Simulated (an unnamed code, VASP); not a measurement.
# Ba2H3NO6: VASP beside the unnamed code, part 2 of 2

Wanted: the spread between two codes on one cell, functional and k mesh.

VASP 6.6.1 and the unnamed code.

So far: The starting structure; VASP: single point, PBE.

**3. The unnamed code: single point, PBE**

Level of this step: the unnamed code beside VASP: Kohn-Sham DFT, plane waves, PBE (unnamed code).

The unnamed code runs on its default PAW (the set named soft_2) files.

The same cell, functional, mesh and smearing now go to the unnamed code, which takes its cutoff from its data sets.

File input.yaml:

```yaml
crystal:
  lattice:
    - [7.0720693552, 0.0, 0.0]
    - [-3.5360346776, 6.124591719, 0.0]
    - [0.0, 0.0, 7.6799165504]
  atoms:
    - { symbol: Ba, position: [0.6666666667, 0.3333333333, 0.0] }
    - { symbol: Ba, position: [0.6666666667, 0.3333333333, 0.5] }
    - { symbol: Ba, position: [0.3333333333, 0.6666666667, 0.0] }
    - { symbol: Ba, position: [0.3333333333, 0.6666666667, 0.5] }
    - { symbol: O, position: [0.0, 0.451861744, 0.25] }
    - { symbol: O, position: [0.0, 0.451861744, 0.75] }
    - { symbol: O, position: [0.548138256, 0.548138256, 0.25] }
    - { symbol: O, position: [0.548138256, 0.548138256, 0.75] }
    - { symbol: O, position: [0.451861744, 0.0, 0.25] }
    - { symbol: O, position: [0.451861744, 0.0, 0.75] }
    - { symbol: O, position: [0.8205211142, 0.0, 0.0] }
    - { symbol: O, position: [0.8205211142, 0.0, 0.5] }
    - { symbol: O, position: [0.0, 0.8205211142, 0.0] }
    - { symbol: O, position: [0.0, 0.8205211142, 0.5] }
    - { symbol: O, position: [0.1794788858, 0.1794788858, 0.0] }
    - { symbol: O, position: [0.1794788858, 0.1794788858, 0.5] }
    - { symbol: "N", position: [0.0, 0.0, 0.0] }
    - { symbol: "N", position: [0.0, 0.0, 0.5] }
    - { symbol: H, position: [0.0, 0.3137930478, 0.25] }
    - { symbol: H, position: [0.0, 0.3137930478, 0.75] }
    - { symbol: H, position: [0.6862069522, 0.6862069522, 0.25] }
    - { symbol: H, position: [0.6862069522, 0.6862069522, 0.75] }
    - { symbol: H, position: [0.3137930478, 0.0, 0.25] }
    - { symbol: H, position: [0.3137930478, 0.0, 0.75] }
hamiltonian:
  xc: pbe
  pseudopotentials: { kind: paw }
kpoints:
  mp_grid: { grid: [2, 2, 2] }
scf:
  occupations: { method: gaussian, width: 0.05 }
  n_extra_bands: 10
output:
  forces: true
  stress: true
  eigenvalues: true
```

The run is started by

```sh
$ dft run input.yaml --threads 8 --pin off --max-ram 18432MiB --backend cpu --events-out ev --progress --plain --runs-dir out
```

Numbers of over 12 decimals in the logs are rounded to 6 here.

The log of the run:

```text
scf.n_extra_bands = 10 over 64 filled bands (N_el = 128.0): the run solves 74 bands
Engine: dft, aarch64-unknown-linux-gnu
Pseudopotentials: kind: paw
Pseudopotential: Ba, paw, valence charge 10, recommended cutoff 420 eV (normal), Ba.paw
Pseudopotential: O, paw, valence charge 6, recommended cutoff 420 eV (normal), O.paw
Pseudopotential: N, paw, valence charge 5, recommended cutoff 420 eV (normal), N.paw
Pseudopotential: H, paw, valence charge 1, recommended cutoff 420 eV (normal), H.paw
Functional definition: PBE
  parameter kappa = 0.804
  parameter beta = 0.066725
  exchange = pbe_x(kappa = kappa, mu = beta*pi^2/3)
  correlation = pbe_c(beta = beta)
Crystal: 24 atoms, lattice volume = 332.644 Å³
Basis set: ecut = 420 eV, 6535 PW (Γ), exchange–correlation on 96×96×108 points (8 copies of the dense FFT grid, shifted against one another)
Bands: 74, of which v1, the nominal top of the filled ones, is band 64 counted from 1 (63 counted from 0)
Symmetry: 24 space group operations
Space group: P-62m (ITA 189), of the structure as read, at distance tolerance 6.9e-5 Å
k-points: 4 of 8
Non-local potential: Ba, projectors of the file, l = 0: 3, l = 1: 2, l = 2: 2, l = 3: 2
Non-local potential: O, projectors of the file, l = 0: 2, l = 1: 2, l = 2: 1
Non-local potential: N, projectors of the file, l = 0: 2, l = 1: 2, l = 2: 1
Non-local potential: H, projectors of the file, l = 0: 2, l = 1: 1
PAW form: soft (Blöchl's): semilocal exchange-correlation on the pseudo side does not see the compensation charge
PAW one-centre angular grid: Ba, 194 points (default); XC on 64 Gauss nodes
PAW one-centre angular grid: O, 110 points (default); XC on 64 Gauss nodes
PAW one-centre angular grid: N, 110 points (default); XC on 64 Gauss nodes
PAW one-centre angular grid: H, 110 points (default); XC on 64 Gauss nodes
Initial density: superposition of atomic densities (neutral atoms: chi_scale 0, normalization atom), corrected by the library's trained network
Initial wavefunctions: pseudopotential atomic-orbital guess
Functional: x = pbe(κ = 0.804, μ = 0.219515), c = pbe(β = 0.066725)
SCF iter   1: F=—  HF=-31478.300389 eV  |F-HF|=—  |Δ(HF+E_count)|=         —  Δρ=1.74e-3  dr2=9.62e-3  ethr=1.77e-3  ⟨swp⟩=10.0  Hψ=1557  notcnv=0  defer=2
preconditioner: auto → Resta (q_TF=auto, 2.327 Å⁻¹)  ε∞=3.9  [insulator: Δε(μ)=2.817 eV  Ē_g=12.925 eV  σ=0.050 eV  W_gap=1.00  n_scr=70 (ndim 8)  ℏωp=21.9 eV  f_vac=0.058  D(μ)=0.00/eV (n_scr^D=0)  ε∞_Penn≈3.9]
SCF iter   2: F=—  HF=-31478.300693 eV  |F-HF|=—  |Δ(HF+E_count)|=   3.04e-4  Δρ=8.48e-4  dr2=2.06e-3  ethr=7.52e-6  ⟨swp⟩=3.0  Hψ=570  notcnv=0  defer=6
SCF iter   3: F=—  HF=-31478.301252 eV  |F-HF|=—  |Δ(HF+E_count)|=   5.58e-4  Δρ=3.98e-4  dr2=7.50e-4  ethr=1.61e-6  ⟨swp⟩=2.0  Hψ=413  notcnv=0  defer=6
SCF iter   4: F=—  HF=-31478.301346 eV  |F-HF|=—  |Δ(HF+E_count)|=   9.43e-5  Δρ=1.10e-4  dr2=8.72e-5  ethr=5.86e-7  ⟨swp⟩=3.0  Hψ=612  notcnv=0  defer=6
SCF iter   5: F=—  HF=-31478.301677 eV  |F-HF|=—  |Δ(HF+E_count)|=   3.31e-4  Δρ=5.36e-5  dr2=8.40e-6  ethr=6.81e-8  ⟨swp⟩=2.0  Hψ=420  notcnv=0  defer=6
SCF iter   6: F=—  HF=-31478.301686 eV  |F-HF|=—  |Δ(HF+E_count)|=   8.41e-6  Δρ=1.14e-5  dr2=3.11e-7  ethr=6.56e-9  ⟨swp⟩=2.0  Hψ=532  notcnv=0  defer=6
SCF iter   7: F=-31478.301686 eV  HF=-31478.301686 eV  |F-HF|=1.75e-8  |Δ(HF+E_count)|=   3.18e-7  Δρ=5.40e-6  dr2=9.40e-8  ethr=7.81e-11  ⟨swp⟩=15.5  Hψ=1623  notcnv=0
SCF 1 converged in 7 iterations: F = -31478.301686 eV  dr2 = 9.40e-8
  greatest PAW one-centre occupation: 0.955 electrons in one spin orbital (limit 2), on the Ba atom at site 3 (counted from 0), in its partial waves of l = 0
SCF converged after 7 iterations
Free energy (F): -31478.301686 eV
Harris-Foulkes:  -31478.301686 eV  (|F-HF|=1.75e-8)
Internal energy: -31478.301686 eV  (E = F + TS)
E sigma→0 (E₀):  -31478.301686 eV
Fermi energy:    5.429677 eV
--- Per-component energies (eV) ---
  E_band       = -617.654187
  E_kinetic    = 3117.953350
  E_local      = -7170.058854  (includes V_loc(G=0)·N_el)
  E_nonlocal   = 905.314500
  E_hartree    = 2515.761822
  E_xc         = -1729.210515
  E_vxc        = -1890.107981  (∫ρ·V_xc dr)
  E_paw        = -23056.339367  (= ΣΔE_a)
  E_vpaw       = -612.295556  (= ΣTr[D̂ρ^β])
  E_aug_tail   = 0.021658  (compensation charges beyond the density's cutoff)
  E_ewald      = -6061.744279
  E_smearing   = -0.000000  (= −TS)
  E_closure    = 0.000000  (closes the sum)
  Σ components = -31478.301686   (vs F -31478.301686, Δ=0.00e0)
--- Forces (eV/Å), atoms counted from 1 ---
  atom   1  Ba    -0.00000000    -0.00000000     0.00000000
  atom   2  Ba    -0.00000000    -0.00000000    -0.00000000
  atom   3  Ba    -0.00000000     0.00000000     0.00000000
  atom   4  Ba    -0.00000000    -0.00000000     0.00000000
  atom   5  O      0.05568531    -0.09644979     0.00000000
  atom   6  O      0.05568531    -0.09644979     0.00000000
  atom   7  O      0.05568531     0.09644979     0.00000000
  atom   8  O      0.05568531     0.09644979     0.00000000
  atom   9  O     -0.11137062     0.00000000     0.00000000
  atom  10  O     -0.11137062    -0.00000000     0.00000000
  atom  11  O      0.33941548    -0.00000000    -0.00000000
  atom  12  O      0.33941548     0.00000000     0.00000000
  atom  13  O     -0.16970774     0.29394243    -0.00000000
  atom  14  O     -0.16970774     0.29394243     0.00000000
  atom  15  O     -0.16970774    -0.29394243    -0.00000000
  atom  16  O     -0.16970774    -0.29394243     0.00000000
  atom  17  N      0.00000000     0.00000000     0.00000000
  atom  18  N      0.00000000     0.00000000     0.00000000
  atom  19  H     -0.06050093     0.10479068     0.00000000
  atom  20  H     -0.06050093     0.10479068    -0.00000000
  atom  21  H     -0.06050093    -0.10479068     0.00000000
  atom  22  H     -0.06050093    -0.10479068     0.00000000
  atom  23  H      0.12100186    -0.00000000     0.00000000
  atom  24  H      0.12100186     0.00000000    -0.00000000
  max |Σ_I F_I| component: 2.22e-16 eV/Å
--- Stress (GPa, compression-positive) ---
       -1.262456       0.000000       0.000000
       -0.000000      -1.262456       0.000000
        0.000000       0.000000      -0.283193
  P = ⅓ Tr σ = -0.9360 GPa (-9.360 kbar)
--- Band table (eV) ---
  k-point 0: bands = [... 60 lower, 3.8250, 3.8250, 3.9620, 3.9811, 6.8782, 7.3268, 8.5776, 8.9847, ... 6 higher]
  k-point 1: bands = [... 60 lower, 3.5194, 3.5194, 3.5329, 3.5329, 7.0521, 7.0521, 9.6015, 9.6015, ... 6 higher]
  k-point 2: bands = [... 60 lower, 3.5901, 3.7272, 3.7608, 3.8628, 6.9715, 7.2661, 9.5721, 9.6642, ... 6 higher]
  k-point 3: bands = [... 60 lower, 3.7254, 3.7254, 3.8431, 3.8431, 7.1052, 7.1052, 10.1849, 10.1849, ... 6 higher]
```

Wall time 2.1 s (8 threads of Arm Neoverse N1, shared host); peak memory 0.79 GiB; 13 s of CPU time.

The run ends at a pressure of -0.94 GPa, with forces up to 0.34 eV/Å.

**4. Comparison**

Known differences besides the PAW data sets themselves: the cutoff is 420 eV in the unnamed code and 400 eV in VASP (PREC = Normal, projectors in real space); VASP leaves aspherical gradient terms in its spheres out (LASPH is not set), the unnamed code keeps them. Total energies have different zeros and are not compared.

The two programs side by side:

| quantity | unnamed code | VASP | difference |
| --- | --- | --- | --- |
| pressure (GPa) | -0.94 | -3.95 | +3.01 |
| gap on the k mesh (eV) | 2.897 | 2.851 | +0.046 |

Forces on 10 of the 24 atoms, picked by the larger force of the two programs (eV/Å; atoms numbered as in POSCAR):

| atom | unnamed code x, y, z | VASP x, y, z |
| --- | --- | --- |
| O11 | 0.339, 0.000, 0.000 | -0.059, 0.000, 0.000 |
| O12 | 0.339, 0.000, 0.000 | -0.059, 0.000, 0.000 |
| O13 | -0.170, 0.294, 0.000 | 0.029, -0.051, 0.000 |
| O14 | -0.170, 0.294, 0.000 | 0.029, -0.051, 0.000 |
| O15 | -0.170, -0.294, 0.000 | 0.029, 0.051, 0.000 |
| O16 | -0.170, -0.294, 0.000 | 0.029, 0.051, 0.000 |
| H19 | -0.061, 0.105, 0.000 | 0.023, -0.039, 0.000 |
| H20 | -0.061, 0.105, 0.000 | 0.023, -0.039, 0.000 |
| H23 | 0.121, 0.000, 0.000 | -0.045, 0.000, 0.000 |
| H24 | 0.121, 0.000, 0.000 | -0.045, 0.000, 0.000 |

The forces differ by 130 meV/Å r.m.s., which is 588.5 % of the r.m.s. force of 0.02 eV/Å (both taken over all components). The unnamed code's pressure holds a Pulay correction of 0.55 GPa; VASP's holds none.

**5. What moves the difference**

The difference is large enough to ask for its cause, so further runs change the set-up of one program at a time, as the table lists.

| run | r.m.s. force difference (meV/Å) |
| --- | --- |
| as above | 130 |
| unnamed code's larger PAW set (cutoff 1000 eV) | 147 |
| norm-conserving potentials (cutoff 1240 eV) | 138 |

Wall times of the further runs, in the table's order: the unnamed code 14 s and the unnamed code 14 s, on 8 threads of Arm Neoverse N1, shared host.

**6. What came out**

- r.m.s. force difference (single point, PBE): 130 meV/Å
- difference in pressure (single point, PBE): 3.0 GPa
- difference in gap on the k mesh (single point, PBE): 0.046 eV

In words: The r.m.s. force difference is 130 meV/Å (single point, PBE), beyond the 12 meV/Å picked in this series as the mark of a large difference. Also far apart in the single point, PBE pair: the difference in pressure, 3.0 GPa. For single point, PBE: no further run halves the r.m.s. force difference; only the unnamed code's side was varied, and the unnamed code's runs with other potentials lie closer to each other than to VASP, which for this quantity points to VASP's side; this was not tested here. Differences of this kind measure data sets and numerical settings, not the functional's error against experiment.

[Lines on the potential files, build, host, timing and source positions are cut from VASP's logs without a mark.]

[Logs are printed without paths, hosts, clocks, repeated set-up lines and the standing remarks that a program may print on its own settings, such as how far it seeks lower states.]

[Hosts, paths, dates, database ids (printed as entryN), source tags and the programs' standing remarks are cut or masked in the printed files.]
